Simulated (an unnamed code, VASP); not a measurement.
# KMgF3: VASP beside the unnamed code

Wanted: the spread between two codes on one cell, functional and k mesh.

Method: plane waves, with VASP 6.6.1 beside it; single point at PBE and dielectric response at PBE, in the unnamed code.

**1. The starting structure**

Symmetry: Pm-3m, No. 221, cubic system. The conventional cell has a = 3.986 Å, b = 3.986 Å, c = 3.986 Å, α = 90.00°, β = 90.00°, γ = 90.00°. K has 12 F at 2.82 Å nearest. Mg has 6 F at 1.99 Å nearest. F has 2 Mg at 1.99 Å and 4 K at 2.82 Å nearest. Farther neighbours and most contacts between anions are not listed.

**2. The unnamed code: single point, PBE**

The unnamed code runs on its default PAW (the set named soft_2) files.

A single point gives forces, pressure and levels at one fixed geometry, so differences don't come from the geometry; what else differs is listed under the comparison.

input.yaml

```yaml
crystal:
  lattice:
    - [3.9859, 0.0, 0.0]
    - [0.0, 3.9859, 0.0]
    - [0.0, 0.0, 3.9859]
  atoms:
    - { symbol: K, position: [0.5, 0.5, 0.5] }
    - { symbol: Mg, position: [0.0, 0.0, 0.0] }
    - { symbol: F, position: [0.0, 0.0, 0.5] }
    - { symbol: F, position: [0.0, 0.5, 0.0] }
    - { symbol: F, position: [0.5, 0.0, 0.0] }
hamiltonian:
  xc: pbe
  pseudopotentials: { kind: paw }
kpoints:
  mp_grid: { grid: [6, 6, 6] }
scf:
  occupations: { method: gaussian, width: 0.05 }
  n_extra_bands: 5
output:
  forces: true
  stress: true
  eigenvalues: true
  write_density: true
  write_potential: true
  elf: true
  volumetric_format: npy
```

The run is started by

```bash
$ dft run input.yaml --threads 2 --pin off --max-ram 4608MiB --backend cpu --events-out ev --progress --plain --runs-dir out
```

Numbers of over 12 decimals in the logs are rounded to 6 here.

The log of the run:

```text
scf.n_extra_bands = 5 over 20 filled bands (N_el = 40.0): the run solves 25 bands
Engine: dft, aarch64-unknown-linux-gnu
Pseudopotentials: kind: paw
Pseudopotential: K, paw, valence charge 9, recommended cutoff 420 eV (normal), K.paw
Pseudopotential: Mg, paw, valence charge 10, recommended cutoff 420 eV (normal), Mg.paw
Pseudopotential: F, paw, valence charge 7, recommended cutoff 420 eV (normal), F.paw
Functional definition: PBE
  parameter kappa = 0.804
  parameter beta = 0.066725
  exchange = pbe_x(kappa = kappa, mu = beta*pi^2/3)
  correlation = pbe_c(beta = beta)
Crystal: 5 atoms, lattice volume = 63.326 Å³
Basis set: ecut = 420 eV, 1237 PW (Γ), exchange–correlation on 54×54×54 points (8 copies of the dense FFT grid, shifted against one another)
Bands: 25, of which v1, the nominal top of the filled ones, is band 20 counted from 1 (19 counted from 0)
Symmetry: 48 space group operations
Space group: Pm-3m (ITA 221), of the structure as read, at distance tolerance 4.0e-5 Å
k-points: 20 of 216
Non-local potential: K, projectors of the file, l = 0: 3, l = 1: 2, l = 2: 2
Non-local potential: Mg, projectors of the file, l = 0: 3, l = 1: 2, l = 2: 1
Non-local potential: F, projectors of the file, l = 0: 2, l = 1: 2, l = 2: 1
PAW form: soft (Blöchl's): semilocal exchange-correlation on the pseudo side does not see the compensation charge
PAW one-centre angular grid: K, 110 points (default); XC on 64 Gauss nodes
PAW one-centre angular grid: Mg, 110 points (default); XC on 64 Gauss nodes
PAW one-centre angular grid: F, 110 points (default); XC on 64 Gauss nodes
Initial density: superposition of atomic densities (neutral atoms: chi_scale 0, normalization atom), corrected by the library's trained network
Initial wavefunctions: pseudopotential atomic-orbital guess
Functional: x = pbe(κ = 0.804, μ = 0.219515), c = pbe(β = 0.066725)
SCF iter   1: F=—  HF=-5894.700078 eV  |F-HF|=—  |Δ(HF+E_count)|=         —  Δρ=4.80e-4  dr2=3.44e-5  ethr=1.77e-3  ⟨swp⟩=5.8  Hψ=2376  notcnv=0
preconditioner: auto → Resta (q_TF=auto, 2.527 Å⁻¹)  ε∞=2.9  [insulator: Δε(μ)=7.328 eV  Ē_g=19.231 eV  σ=0.050 eV  W_gap=1.00  n_scr=18 (ndim 8)  ℏωp=26.4 eV  f_vac=0.032  D(μ)=0.00/eV (n_scr^D=0)  ε∞_Penn≈2.9]
SCF iter   2: F=—  HF=-5894.699526 eV  |F-HF|=—  |Δ(HF+E_count)|=   5.51e-4  Δρ=3.07e-4  dr2=2.38e-5  ethr=8.59e-8  ⟨swp⟩=3.1  Hψ=1325  notcnv=0
SCF iter   3: F=—  HF=-5894.699645 eV  |F-HF|=—  |Δ(HF+E_count)|=   1.19e-4  Δρ=1.39e-4  dr2=5.84e-6  ethr=5.95e-8  ⟨swp⟩=2.0  Hψ=780  notcnv=0  defer=5
SCF iter   4: F=—  HF=-5894.699660 eV  |F-HF|=—  |Δ(HF+E_count)|=   1.46e-5  Δρ=4.38e-5  dr2=8.46e-7  ethr=1.46e-8  ⟨swp⟩=2.1  Hψ=769  notcnv=0  defer=5
SCF iter   5: F=—  HF=-5894.699661 eV  |F-HF|=—  |Δ(HF+E_count)|=   1.13e-6  Δρ=2.47e-5  dr2=2.59e-7  ethr=2.12e-9  ⟨swp⟩=2.1  Hψ=791  notcnv=0  defer=5
SCF iter   6: F=-5894.699661 eV  HF=-5894.699661 eV  |F-HF|=1.50e-9  |Δ(HF+E_count)|=   1.07e-8  Δρ=3.05e-6  dr2=4.45e-9  ethr=2.50e-10  ⟨swp⟩=10.8  Hψ=3453  notcnv=0
SCF 1 converged in 6 iterations: F = -5894.699661 eV  dr2 = 4.45e-9
  greatest PAW one-centre occupation: 1.000 electrons in one spin orbital (limit 2), on the Mg atom at site 1 (counted from 0), in its partial waves of l = 0
SCF converged after 6 iterations
Free energy (F): -5894.699661 eV
Harris-Foulkes:  -5894.699661 eV  (|F-HF|=1.50e-9)
Internal energy: -5894.699661 eV  (E = F + TS)
E sigma→0 (E₀):  -5894.699661 eV
Fermi energy:    6.518545 eV
--- Per-component energies (eV) ---
  E_band       = -499.945935
  E_kinetic    = 956.883781
  E_local      = -3733.150223  (includes V_loc(G=0)·N_el)
  E_nonlocal   = 327.932409
  E_hartree    = 1358.730166
  E_xc         = -407.271719
  E_vxc        = -513.984938  (∫ρ·V_xc dr)
  E_paw        = -1676.192707  (= ΣΔE_a)
  E_vpaw       = -255.091246  (= ΣTr[D̂ρ^β])
  E_aug_tail   = 0.006186  (compensation charges beyond the density's cutoff)
  E_ewald      = -2721.637555
  E_smearing   = -0.000000  (= −TS)
  E_closure    = -0.000000  (closes the sum)
  Σ components = -5894.699661   (vs F -5894.699661, Δ=0.00e0)
--- Forces (eV/Å), atoms counted from 1 ---
  atom   1  K      0.00000000     0.00000000     0.00000000
  atom   2  Mg    -0.00000000     0.00000000     0.00000000
  atom   3  F      0.00000000    -0.00000000     0.00000000
  atom   4  F      0.00000000     0.00000000     0.00000000
  atom   5  F     -0.00000000    -0.00000000     0.00000000
  max |Σ_I F_I| component: 4.02e-29 eV/Å
--- Stress (GPa, compression-positive) ---
        3.783558       0.000000       0.000000
        0.000000       3.783558       0.000000
        0.000000       0.000000       3.783558
  P = ⅓ Tr σ = 3.7836 GPa (37.836 kbar)
--- Band table (eV; the first three rows and the last of 20) ---
  k-point 0: bands = [... 16 lower, 2.2270, 2.5304, 2.5304, 2.5304, 10.1856, 12.9408, 12.9408, 15.0659, ... 1 higher]
  k-point 1: bands = [... 16 lower, 2.1708, 2.2739, 2.4776, 2.4776, 10.6666, 13.1827, 13.2273, 15.1884, ... 1 higher]
  k-point 2: bands = [... 16 lower, 2.0535, 2.0535, 2.3744, 2.3744, 11.8416, 13.6901, 13.6942, 15.4707, ... 1 higher]
  k-point 19: bands = [... 16 lower, 1.7428, 2.8511, 2.8511, 2.8511, 13.3132, 13.3132, 13.3132, 16.8149, ... 1 higher]
```

Wall time 2.7 s (2 threads of Arm Neoverse N1, shared host); peak memory 0.31 GiB; 4.8 s of CPU time.

Reading the cycles: dr2 is the Hartree energy of the density residual (eV), the measure of convergence; HF is the Harris–Foulkes estimate of the energy, which meets the free energy F at convergence.

The run ends at a pressure of 3.78 GPa.

**3. VASP: single point, PBE**

The same cell, functional, mesh and smearing now go to VASP, with its own data sets and cutoff.

Lines of VASP's logs that name or quote its potential files are left out.

INCAR

```
SYSTEM = KMgF3
PREC = Accurate
ENCUT = 520
EDIFF = 1E-07
NELM = 100
ISMEAR = 0
SIGMA = 0.05
LREAL = .FALSE.
ALGO = Normal
GGA = PE
NBANDS = 22
LORBIT = 11
LWAVE = .FALSE.
LCHARG = .FALSE.
KPAR = 4
```

POSCAR

```
KMgF3
1.0
    3.9859000000      0.0000000000      0.0000000000
    0.0000000000      3.9859000000      0.0000000000
    0.0000000000      0.0000000000      3.9859000000
K Mg F
1 1 3
Direct
    0.5000000000      0.5000000000      0.5000000000
    0.0000000000      0.0000000000      0.0000000000
    0.0000000000      0.0000000000      0.5000000000
    0.0000000000      0.5000000000      0.0000000000
    0.5000000000      0.0000000000      0.0000000000
```

KPOINTS

```
Automatic mesh
0
Gamma
6 6 6
0 0 0
```

The projector-augmented-wave data sets are K_sv, Mg and F (PBE family, release 64).

The run is started by

```bash
$ mpirun -np 4 vasp_std
```

The log of the run:

```text
[banner, memory and clock lines left out]
running    4 mpi-ranks, on    1 nodes
 distrk:  each k-point on    1 cores,    4 groups
 distr:  one band on    1 cores,    1 groups

 POSCAR found type information on POSCAR K MgF
 POSCAR found :  3 types and       5 ions
 LDA part: xc-table for (Slater+PW92), standard interpolation
 POSCAR, INCAR and KPOINTS ok, starting setup
 FFT: planning ... GRIDC
 FFT: planning ... GRID_SOFT
 FFT: planning ... GRID
 WAVECAR not read
 entering main loop
       N       E                     dE             d eps       ncg     rms          rms(c)
DAV:   1     0.226277106254E+03    0.22628E+03   -0.17582E+04   912   0.140E+03
DAV:   2    -0.152421810547E+02   -0.24152E+03   -0.23404E+03  1114   0.363E+02
DAV:   3    -0.260535149959E+02   -0.10811E+02   -0.10770E+02  1214   0.722E+01
DAV:   4    -0.266211103767E+02   -0.56760E+00   -0.56698E+00  1358   0.938E+00
DAV:   5    -0.266239644054E+02   -0.28540E-02   -0.28540E-02  1134   0.716E-01    0.901E+00
DAV:   6    -0.244202667058E+02    0.22037E+01   -0.80872E+00  1018   0.208E+01    0.391E+00
DAV:   7    -0.244141579001E+02    0.61088E-02   -0.24137E-01  1168   0.306E+00    0.241E+00
DAV:   8    -0.244148678409E+02   -0.70994E-03   -0.78195E-02  1066   0.270E+00    0.332E-01
DAV:   9    -0.244142001478E+02    0.66769E-03   -0.20819E-02  1120   0.102E+00    0.151E-01
DAV:  10    -0.244142785196E+02   -0.78372E-04   -0.18186E-03  1120   0.316E-01    0.770E-02
DAV:  11    -0.244142805110E+02   -0.19913E-05   -0.19287E-05  1104   0.333E-02    0.739E-02
DAV:  12    -0.244142835300E+02   -0.30191E-05   -0.20391E-05   922   0.377E-02    0.307E-02
DAV:  13    -0.244142807314E+02    0.27986E-05   -0.40278E-06  1084   0.223E-02    0.207E-02
DAV:  14    -0.244142769864E+02    0.37450E-05   -0.63812E-06  1012   0.186E-02    0.109E-02
DAV:  15    -0.244142763529E+02    0.63352E-06   -0.69250E-07  1200   0.608E-03    0.755E-03
DAV:  16    -0.244142756268E+02    0.72616E-06   -0.13607E-06  1012   0.966E-03    0.223E-03
DAV:  17    -0.244142755800E+02    0.46723E-07   -0.99414E-08   674   0.208E-03
   1 F= -.24414276E+02 E0= -.24414276E+02  d E =-.257962E-15
```

Hardware: 4 MPI ranks of AMD EPYC 7R43 (Zen 3), shared host.

From OUTCAR (step 3):

```text
ion  position               nearest neighbor table
   1  0.500  0.500  0.500-   3 2.82   4 2.82   5 2.82   4 2.82   5 2.82   3 2.82   5 2.82   5 2.82
                             3 2.82   4 2.82   4 2.82   3 2.82   2 3.45   2 3.45   2 3.45   2 3.45
   2  0.000  0.000  0.000-   3 1.99   4 1.99   5 1.99   3 1.99   4 1.99   5 1.99   1 3.45   1 3.45
                             1 3.45   1 3.45   1 3.45   1 3.45   1 3.45   1 3.45
   3  0.000  0.000  0.500-   2 1.99   2 1.99   1 2.82   1 2.82   1 2.82   1 2.82
   4  0.000  0.500  0.000-   2 1.99   2 1.99   1 2.82   1 2.82   1 2.82   1 2.82
   5  0.500  0.000  0.000-   2 1.99   2 1.99   1 2.82   1 2.82   1 2.82   1 2.82

  LATTYP: Found a simple cubic cell.
 ALAT       =     3.9859000000

 Subroutine GETGRP returns: Found 48 space group operations
 (whereof 48 operations were pure point group operations)

The static configuration has the point symmetry O_h .

 Found     20 irreducible k-points:

   k-points           NKPTS =     20   k-points in BZ     NKDIM =     20   number of bands    NBANDS=     22

   dimension x,y,z NGX =    30 NGY =   30 NGZ =   30
   dimension x,y,z NGXF=    60 NGYF=   60 NGZF=   60

   ENCUT  =  520.0 eV  38.22 Ry    6.18 a.u.   7.41  7.41  7.41*2*pi/ulx,y,z

   NELECT =      32.0000    total number of electrons

 k-points in reciprocal lattice and weights: Automatic mesh
   0.00000000  0.00000000  0.00000000       0.005
   0.16666667  0.00000000  0.00000000       0.028
   0.33333333  0.00000000  0.00000000       0.028
   0.50000000  0.00000000  0.00000000       0.014
   0.16666667  0.16666667  0.00000000       0.056
   0.33333333  0.16666667  0.00000000       0.111
   0.50000000  0.16666667  0.00000000       0.056
   0.33333333  0.33333333  0.00000000       0.056
   0.50000000  0.33333333  0.00000000       0.056
[...]
0.50000000  0.50000000  0.33333333       0.028
   0.50000000  0.50000000  0.50000000       0.005

 average (electrostatic) potential at core
       1 -34.4580       2 -38.3393       3 -77.5017       4 -77.5017       5 -77.5017

 E-fermi :  -1.3322

 k-point     1 :       0.0000    0.0000    0.0000
  band No.  band energies     occupation
    ...
     12      -2.2230      2.00000
     13      -2.2230      2.00000
     14      -1.9237      2.00000
     15      -1.9237      2.00000
     16      -1.9237      2.00000
     17       5.7037      0.00000
     18       8.4800      0.00000
     19       8.4800      0.00000
     20      10.6359      0.00000
     21      10.6359      0.00000
    ...

 k-point     2 :       0.1667    0.0000    0.0000
  band No.  band energies     occupation
    ...
     12      -2.2792      2.00000
     13      -2.2792      2.00000
     14      -2.1811      2.00000
     15      -1.9767      2.00000
     16      -1.9767      2.00000
     17       6.1858      0.00000
     18       8.7246      0.00000
     19       8.7687      0.00000
     20      10.7634      0.00000
     21      10.7785      0.00000
    ...

 k-point     3 :       0.3333    0.0000    0.0000
  band No.  band energies     occupation
    ...
     12      -2.4086      2.00000
     13      -2.3979      2.00000
     14      -2.3979      2.00000
     15      -2.0796      2.00000
     16      -2.0796      2.00000
     17       7.3642      0.00000
     18       9.2292      0.00000
     19       9.2427      0.00000
     20      11.0595      0.00000
     21      11.0678      0.00000
    ...

  Total        1.3256228      1.3256228      1.3256228     -0.0000000      0.0000000     -0.0000000
  in kB       33.5390950     33.5390950     33.5390950     -0.0000000      0.0000000     -0.0000000
  external PRESSURE =      33.5390950 kB  Pullay stress =       0.0000000 kB

  energy-cutoff  :      520.00
  volume of cell :       63.33
      direct lattice vectors                 reciprocal lattice vectors
     3.985900000  0.000000000  0.000000000     0.250884367  0.000000000  0.000000000
     0.000000000  3.985900000  0.000000000     0.000000000  0.250884367  0.000000000
     0.000000000  0.000000000  3.985900000     0.000000000  0.000000000  0.250884367

 POSITION                                       TOTAL-FORCE (eV/Angst)
 -----------------------------------------------------------------------------------
      1.99295      1.99295      1.99295         0.000000      0.000000      0.000000
      0.00000      0.00000      0.00000         0.000000      0.000000      0.000000
      0.00000      0.00000      1.99295         0.000000      0.000000      0.000000
      0.00000      1.99295      0.00000         0.000000      0.000000      0.000000
      1.99295      0.00000      0.00000         0.000000      0.000000      0.000000
 -----------------------------------------------------------------------------------
    total drift:                                0.000000     -0.000000      0.000000

  FREE ENERGIE OF THE ION-ELECTRON SYSTEM (eV)
  ---------------------------------------------------
  free  energy   TOTEN  =       -24.4142755800 eV

  energy  without entropy=      -24.4142755800  energy(sigma->0) =      -24.41427558

 total charge
# of ion       s       p       d       tot
------------------------------------------
    1        1.956   5.595   0.028   7.580
    2        0.126   0.160   0.079   0.365
    3        1.731   4.411   0.000   6.141
    4        1.731   4.411   0.000   6.141
    5        1.731   4.411   0.000   6.141
--------------------------------------------------
tot          7.274  18.988   0.107  26.368

[... 3 further parts left out ...]
```

The run ends at a pressure of 3.35 GPa.

**4. Differences**

Known differences besides the PAW data sets themselves: the data sets hold 40 valence electrons in the unnamed code (default PAW (the set named soft_2) files) and 32 in VASP; the cutoff is 420 eV in the unnamed code and 520 eV in VASP; VASP leaves aspherical gradient terms in its spheres out (LASPH is not set), the unnamed code keeps them. Total energies have different zeros and are not compared.

Both answers:

```tsv
quantity	unnamed code	VASP	difference
pressure (GPa)	3.78	3.35	+0.43
gap on the k mesh (eV)	7.334	7.303	+0.031
```

The unnamed code's pressure holds a Pulay correction of 0.52 GPa; VASP's holds none.

(Continued in part 2 of 2.)

[Lines on the potential files, build, host, timing and source positions are cut from VASP's logs without a mark.]

[Logs are printed without paths, hosts, clocks, repeated set-up lines and the standing remarks that a program may print on its own settings, such as how far it seeks lower states.]

[Hosts, paths, dates, database ids (printed as entryN), source tags and the programs' standing remarks are cut or masked in the printed files.]
